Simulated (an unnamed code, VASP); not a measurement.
# Cross-check of HfS2 between VASP and the unnamed code, part 2 of 2

One calculation is typed for both programs; each brings its own data sets. How far apart do they land? The cell is taken from a series of runs on this material, whose earlier steps may have relaxed, scaled, displaced or heated it; both programs get it as it stands.

VASP 6.6.1 and the unnamed code.

So far: The structure; VASP: zone-centre phonons, PBE with D3(BJ).

## Step 3: unnamed code: zone-centre phonons, PBE with D3(BJ)

Level of this step: the unnamed code beside VASP: Kohn-Sham DFT, plane waves, PBE with D3(BJ) (unnamed code).

The unnamed code runs on its PAW soft_1 files.

The same cell, functional and mesh now go to the unnamed code, which takes its cutoff from its data sets.

input.yaml reads:

```yaml
crystal:
  lattice:
    - [3.4975065382, 0.0, 0.0]
    - [-1.7487532691, 3.028929512, 0.0]
    - [0.0, 0.0, 5.8247136929]
  atoms:
    - { symbol: S, position: [0.6666666667, 0.3333333333, 0.7417339041] }
    - { symbol: S, position: [0.3333333333, 0.6666666667, 0.2582660959] }
    - { symbol: Hf, position: [0.0, 0.0, 0.0] }
kpoints:
  mp_grid: { grid: [12, 12, 8] }
hamiltonian:
  xc: pbe
  dispersion: d3bj
  pseudopotentials: { kind: paw, paw: { folder: soft_1 } }
scf:
  occupations: { method: fixed }
output:
  eigenvalues: true
phonons:
  method: dfpt
  dielectric: true
  rigid_motions: translations
```

Run with:

```console
$ dft run input.yaml --threads 4 --pin off --max-ram 10240MiB --backend cpu --events-out ev --progress --plain --runs-dir out
```

Numbers of over 12 decimals in the logs are rounded to 6 here.

Log:

```text
Engine: dft, aarch64-unknown-linux-gnu
Pseudopotentials: kind: paw
Pseudopotential: S, paw, valence charge 6, recommended cutoff 420 eV (normal), soft_1/S.paw
Pseudopotential: Hf, paw, valence charge 26, recommended cutoff 420 eV (normal), soft_1/Hf.paw
Functional definition: PBE
  parameter kappa = 0.804
  parameter beta = 0.066725
  exchange = pbe_x(kappa = kappa, mu = beta*pi^2/3)
  correlation = pbe_c(beta = beta)
Crystal: 3 atoms, lattice volume = 61.705 Å³
Basis set: ecut = 420 eV, 1189 PW (Γ), exchange–correlation on 48×48×80 points (8 copies of the dense FFT grid, shifted against one another)
Bands: 23, of which v1, the nominal top of the filled ones, is band 19 counted from 1 (18 counted from 0)
Symmetry: 12 space group operations
k-points: 320 of 1152 (irreducible under 2 space group operations, time reversal used)
Non-local potential: S, projectors of the file, l = 0: 2, l = 1: 2, l = 2: 1
Non-local potential: Hf, projectors of the file, l = 0: 3, l = 1: 2, l = 2: 2, l = 3: 3
PAW form: soft (Blöchl's): semilocal exchange-correlation on the pseudo side does not see the compensation charge
PAW one-centre angular grid: S, 110 points (default); XC on 64 Gauss nodes
PAW one-centre angular grid: Hf, 590 points (default); XC on 64 Gauss nodes
Initial density: superposition of atomic densities (chi_scale 0.1, normalization cell, long waves kept (reshape's long-wave potential 0.08 eV rms))
Initial wavefunctions: pseudopotential atomic-orbital guess
Functional: x = pbe(κ = 0.804, μ = 0.219515), c = pbe(β = 0.066725)
SCF iter   1: F=—  HF=-17534.031579 eV  |F-HF|=—  |Δ(HF+E_count)|=         —  Δρ=6.97e-2  dr2=1.04e1  ethr=3.10e-3  ⟨swp⟩=4.6  Hψ=29107  notcnv=0  defer=616
preconditioner: auto → Resta (q_TF=auto, 2.517 Å⁻¹)  ε∞=5.3  [insulator: Δε(μ)=0.001 eV  Ē_g=12.495 eV  n_scr=22 (ndim 8)  ℏωp=25.9 eV  f_vac=0.010  ε∞_Penn≈5.3]
SCF iter   2: F=—  HF=-17532.181148 eV  |F-HF|=—  |Δ(HF+E_count)|=    1.85e0  Δρ=2.59e-2  dr2=7.10e-1  ethr=3.10e-3  ⟨swp⟩=3.2  Hψ=17981  notcnv=0  defer=532
SCF iter   3: F=—  HF=-17531.975727 eV  |F-HF|=—  |Δ(HF+E_count)|=   2.05e-1  Δρ=1.36e-2  dr2=1.76e-1  ethr=1.87e-3  ⟨swp⟩=2.0  Hψ=12849  notcnv=0  defer=609
SCF iter   4: F=—  HF=-17531.940544 eV  |F-HF|=—  |Δ(HF+E_count)|=   3.52e-2  Δρ=6.47e-3  dr2=2.75e-2  ethr=4.62e-4  ⟨swp⟩=2.1  Hψ=14125  notcnv=0  defer=619
SCF iter   5: F=—  HF=-17531.940346 eV  |F-HF|=—  |Δ(HF+E_count)|=   1.98e-4  Δρ=2.29e-3  dr2=3.13e-3  ethr=7.24e-5  ⟨swp⟩=2.0  Hψ=12714  notcnv=0  defer=635
SCF iter   6: F=—  HF=-17531.942004 eV  |F-HF|=—  |Δ(HF+E_count)|=   1.66e-3  Δρ=4.67e-4  dr2=1.71e-4  ethr=8.23e-6  ⟨swp⟩=2.1  Hψ=12800  notcnv=0  defer=635
SCF iter   7: F=—  HF=-17531.942282 eV  |F-HF|=—  |Δ(HF+E_count)|=   2.78e-4  Δρ=1.19e-4  dr2=1.54e-5  ethr=4.49e-7  ⟨swp⟩=2.0  Hψ=13708  notcnv=0  defer=524
SCF iter   8: F=—  HF=-17531.942308 eV  |F-HF|=—  |Δ(HF+E_count)|=   2.58e-5  Δρ=3.19e-5  dr2=6.62e-7  ethr=4.05e-8  ⟨swp⟩=2.0  Hψ=12159  notcnv=0  defer=248
SCF iter   9: F=—  HF=-17531.942309 eV  |F-HF|=—  |Δ(HF+E_count)|=   8.68e-7  Δρ=9.62e-6  dr2=7.75e-8  ethr=1.74e-9  ⟨swp⟩=2.0  Hψ=13390  notcnv=0  defer=60
SCF iter  10: F=—  HF=-17531.942309 eV  |F-HF|=—  |Δ(HF+E_count)|=   1.54e-7  Δρ=2.47e-6  dr2=5.35e-9  ethr=2.04e-10  ⟨swp⟩=2.0  Hψ=12155  notcnv=0  defer=60
SCF iter  11: F=—  HF=-17531.942309 eV  |F-HF|=—  |Δ(HF+E_count)|=   7.34e-9  Δρ=9.22e-7  dr2=1.07e-9  ethr=1.41e-11  ⟨swp⟩=2.0  Hψ=12188  notcnv=0  defer=60
SCF iter  12: F=-17531.942309 eV  HF=-17531.942309 eV  |F-HF|=7.28e-12  |Δ(HF+E_count)|=  2.84e-10  Δρ=1.74e-7  dr2=2.04e-11  ethr=1.00e-12  ⟨swp⟩=10.1  Hψ=54612  notcnv=0
SCF 1 converged in 12 iterations: F = -17531.942309 eV  dr2 = 2.04e-11
  greatest PAW one-centre occupation: 0.999 electrons in one spin orbital (limit 2), on the Hf atom at site 2 (counted from 0), in its partial waves of l = 0
NSCF: frozen V_eff on 5 k-points
DFPT response loops at Γ: preconditioner auto → Resta (q_TF=auto, 2.517 Å⁻¹)  ε∞=10.5 (no band partly filled); β = 1.00, the filter's whole step (`scf.mixing.beta` (0.50) is not read by the response loops at its default; to damp them type it under 1.00, their step now; it binds the ground state too); Broyden in place of MSR1
── the response to a field inside a basis, on 18×18×10 k-points: an SCF that follows is theirs, and a resumed run solves both again ──
Bands: 20, of which v1, the nominal top of the filled ones, is band 19 counted from 1 (18 counted from 0)
k-points: 855 of 3240 (irreducible under 4 space group operations)
Initial density: handed on by an earlier stage of this run
Initial wavefunctions: pseudopotential atomic-orbital guess (no wavefunctions were taken with the density)
Eigensolver: Dense (855 Hₖ)
SCF iter   1: F=—  HF=-17531.937957 eV  |F-HF|=—  |Δ(HF+E_count)|=         —  Δρ=1.06e-4  dr2=1.42e-6  ethr=1.00e-1
preconditioner: auto → Resta (q_TF=auto, 2.517 Å⁻¹)  ε∞=7.8  [insulator: Δε(μ)=0.584 eV  Ē_g=9.920 eV  n_scr=22 (ndim 8)  ℏωp=25.9 eV  f_vac=0.032  ε∞_Penn≈7.8]
SCF iter   2: F=—  HF=-17531.937956 eV  |F-HF|=—  |Δ(HF+E_count)|=   6.20e-7  Δρ=7.04e-5  dr2=1.54e-6  ethr=3.74e-9
SCF iter   3: F=—  HF=-17531.937956 eV  |F-HF|=—  |Δ(HF+E_count)|=   2.16e-7  Δρ=3.58e-5  dr2=2.11e-7  ethr=3.74e-9
SCF iter   4: F=-17531.937956 eV  HF=-17531.937956 eV  |F-HF|=3.00e-8  |Δ(HF+E_count)|=   1.88e-7  Δρ=1.52e-5  dr2=5.05e-8  ethr=5.55e-10
SCF 1 converged in 4 iterations: F = -17531.937956 eV  dr2 = 5.05e-8
DFPT response loops at Γ: preconditioner auto → Resta (q_TF=auto, 2.517 Å⁻¹)  ε∞=10.1 (no band partly filled); β = 1.00, the filter's whole step (`scf.mixing.beta` (0.50) is not read by the response loops at its default; to damp them type it under 1.00, their step now; it binds the ground state too); Broyden in place of MSR1
SCF converged after 12 iterations
Free energy (F): -17531.942309 eV
Harris-Foulkes:  -17531.942309 eV  (|F-HF|=7.28e-12)
Internal energy: -17531.942309 eV  (E = F + TS)
E sigma→0 (E₀):  -17531.942309 eV
Fermi energy:    9.812030 eV
--- Per-component energies (eV) ---
  E_band       = -182.694752
  E_kinetic    = 619.946193
  E_local      = -9251.452995  (includes V_loc(G=0)·N_el)
  E_nonlocal   = 130.421491
  E_hartree    = 4410.030099
  E_xc         = -445.278634
  E_vxc        = -421.443263  (∫ρ·V_xc dr)
  E_paw        = -8915.478182  (= ΣΔE_a)
  E_vpaw       = -80.226441  (= ΣTr[D̂ρ^β])
  E_aug_tail   = 0.000071  (compensation charges beyond the density's cutoff)
  E_ewald      = -4079.050313
  E_disp       = -1.080038  (pairwise vdW)
  E_smearing   = -0.000000  (= −TS)
  E_closure    = -0.000000  (closes the sum)
  Σ components = -17531.942309   (vs F -17531.942309, Δ=0.00e0)
--- Band table (eV; the first three rows and the last of 320) ---
  k-point 0: bands = [... 15 lower, 7.0819, 9.6998, 9.8120, 9.8120, 11.7662, 11.7662, 11.9277, 14.9584]
  k-point 1: bands = [... 15 lower, 7.0899, 9.3551, 9.7833, 9.7833, 11.7583, 11.7583, 12.0936, 15.0332]
  k-point 2: bands = [... 15 lower, 7.1099, 8.6134, 9.7151, 9.7151, 11.7391, 11.7391, 12.3441, 15.2216]
  k-point 319: bands = [... 15 lower, 6.9616, 7.1382, 7.6547, 8.0882, 12.2307, 12.2548, 14.3288, 15.1637]
--- Phonons (Γ-DFPT): 4 representative perturbations + reference, on 320 of 1152 k-points (Σ response iterations 15) ---
  k mesh reduced under 2 symmetry operations, with k and −k counted as one. Each operation leaves every solved perturbation unchanged. A smaller set is not considered because the run solves the response to a homogeneous field
  ASR residual: 4.180e-5 → 0.000e0 eV/Å²; symmetrization residual: 4.836e-5 eV/Å²
  pairwise dispersion correction: d3bj (s6 = 1.0, s8 = 0.7875, a1 = 0.4289, a2_bohr = 4.4407), with the weights of each atom's references fixed at the reference crystal's, and the forces and stress that the weights' published response gives there kept as a pressure on the atom's counted neighbours (hamiltonian.dispersion)
  ASR residual per site (eV/Å²): 1.73e-5 1.73e-5 4.18e-5
  Γ frequencies (cm⁻¹): 0.00 0.00 0.00 153.18 153.18 257.94 257.94 325.30 346.54
  ε∞ (high-frequency dielectric tensor):
       12.169527     0.000000     0.000000
        0.000000    12.169527    -0.000000
        0.000000    -0.000000     6.702766
  ε⁰ (static dielectric tensor: ions relaxed, cell fixed):
       46.028955    -0.000000     0.000000
       -0.000000    46.028955     0.000000
        0.000000     0.000000     7.426209
  ε⁰ − ε∞ (ionic part):
       33.859428    -0.000000     0.000000
       -0.000000    33.859428     0.000000
        0.000000     0.000000     0.723443
  softest optical mode at Γ: 153.18 cm⁻¹; the repairs (sum rule, projections) moved no ω² at Γ by more than (1.96 cm⁻¹)²
  Born effective charges Z* (e; rows j = field, columns β = displacement):
    site 0:
        -3.42772    0.00000    0.00000
         0.00000   -3.42772    0.00000
         0.00000    0.00000   -1.06405
    site 1:
        -3.42772    0.00000   -0.00000
        -0.00000   -3.42772    0.00000
        -0.00000    0.00000   -1.06405
    site 2:
         6.85545    0.00000   -0.00000
         0.00000    6.85545   -0.00000
         0.00000   -0.00000    2.12809
  Z* charge neutrality: 1.610e-3 e pre-enforcement
  solved inside a basis spanned on kpoints, on 18×18×10 k-points, its susceptibility summed on 20×20×10: ε∞ is read to err by 4.3e-2, Z* by 3.0e-2 e (field_mesh: kpoints solves on kpoints); Z* is corrected for what the basis lacks
  optical modes at Γ without the LO–TO term, one row a degenerate level:
      ω (cm⁻¹)  modes    IR ((D/Å)²/amu)
        153.18      2            45.9693
        257.94      2             0.0000
        325.30      1             2.2149
        346.54      1             0.0000
  optical modes at Γ + LO–TO along q̂ = [1.0000, 0.0000, 0.0000]:
      ω (cm⁻¹)  modes    IR ((D/Å)²/amu)
        153.18      1            22.9846
        257.94      2             0.0000
[...]
optical modes at Γ + LO–TO along q̂ = [0.0000, 1.0000, 0.0000]:
      ω (cm⁻¹)  modes    IR ((D/Å)²/amu)
[...]
257.94      2             0.0000
        297.90      1            22.9846
        325.30      1             2.2149
        346.54      1             0.0000
  optical modes at Γ + LO–TO along q̂ = [0.0000, 0.0000, 1.0000]:
      ω (cm⁻¹)  modes    IR ((D/Å)²/amu)
        153.18      2            45.9693
        257.94      2             0.0000
        342.41      1             2.2149
        346.54      1             0.0000
```

Run time: 2.7 min. Hardware: 4 threads of Arm Neoverse V2, shared host; peak memory 3.6 GiB.

## Step 4: Comparison

Known differences besides the potentials themselves: fixed occupations in the unnamed code, narrow Gaussian smearing in VASP; the data sets hold 38 valence electrons in the unnamed code (on its PAW soft_1 files) and 22 in VASP; the cutoff is 420 eV in the unnamed code and 500 eV in VASP; the unnamed code takes the dispersion share of the force constants at frozen C6 weights, VASP differentiates the full forces; VASP uses finite displacements, the unnamed code perturbation theory. Total energies have different zeros and are not compared.

Compared:

| quantity | unnamed code | VASP | difference |
| --- | --- | --- | --- |
| optical mode 1 to 2 (cm⁻¹) | 153.2 | 151.7 | +0.96 % |
| optical mode 3 to 4 (cm⁻¹) | 257.9 | 257.3 | +0.26 % |
| optical mode 5 (cm⁻¹) | 325.3 | 325.8 | -0.17 % |
| optical mode 6 (cm⁻¹) | 346.5 | 346.8 | -0.09 % |

Modes are paired by rising frequency, not by their patterns, so a pair may set unlike modes beside each other; they are those without the splitting of longitudinal modes.

## Step 5: Outcome

* r.m.s. difference of the optical zone-centre modes, each program's sorted by frequency (zone-centre phonons, PBE with D3(BJ)): 0.96 cm⁻¹
* difference in optical mode 1 to 2 (zone-centre phonons, PBE with D3(BJ)): +1.0 %

In words: The r.m.s. difference of the optical zone-centre modes, each program's sorted by frequency is 0.96 cm⁻¹ (zone-centre phonons, PBE with D3(BJ)). The data sets hold unlike numbers of valence electrons (38 in the unnamed code and 22 in VASP), so part of the differences may come from the potentials. Among the rows given in per cent, the largest difference of the zone-centre phonons, PBE with D3(BJ) pair is in optical mode 1 to 2, +1.0 %. Such differences can come from data sets, numerical settings and the points named under the comparisons, not from the functional's error against experiment.

[Lines on the potential files, build, host, timing and source positions are cut from VASP's logs without a mark.]

[Logs are printed without paths, hosts, clocks, repeated set-up lines and the standing remarks that a program may print on its own settings, such as how far it seeks lower states.]

[Hosts, paths, dates, database ids (printed as entryN), source tags and the programs' standing remarks are cut or masked in the printed files.]

[VASP runs that did not converge can be left out without a line of their own.]
